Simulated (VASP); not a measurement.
Here is a VASP 6.6.1 calculation.

File INCAR:

```
SYSTEM = MgTl
ALGO = Normal ; EDIFF = 1E-7
ENCUT = 520 ; ISIF = 2
ISMEAR = -1 ; LASPH = .True.
LCHARG = .False. ; LREAL = .False.
LWAVE = .False. ; NBANDS = 14
NELM = 80 ; PREC = Accurate
SIGMA = 0.15
```

The input KPOINTS:

```
k-points
0
Gamma
  6 6 6
  0 0 0
```

The input POSCAR:

```
MgTl
1.0
    3.6280000000      0.0000000000      0.0000000000
    0.0000000000      3.6280000000      0.0000000000
    0.0000000000      0.0000000000      3.6280000000
Mg Tl
1 1
Direct
    0.0000000000      0.0000000000      0.0000000000
    0.5000000000      0.5000000000      0.5000000000
```

Potentials or basis: VASP PAW LDA potentials, release 64 (Mg, Tl_d).

Launch:

```sh
$ cat potpaw_LDA.64/Mg/POTCAR potpaw_LDA.64/Tl_d/POTCAR > POTCAR
$ mpirun -np 1 vasp_std > vasp.out
```

Task: Estimate the pressure.

Result: -1.9 GPa.

Timing: the LDA single point behind this (2 atoms in its input) took 9.7 s of wall time on one MPI rank of AMD EPYC 7R13 (Zen 3). The host was shared, so the time is rough.
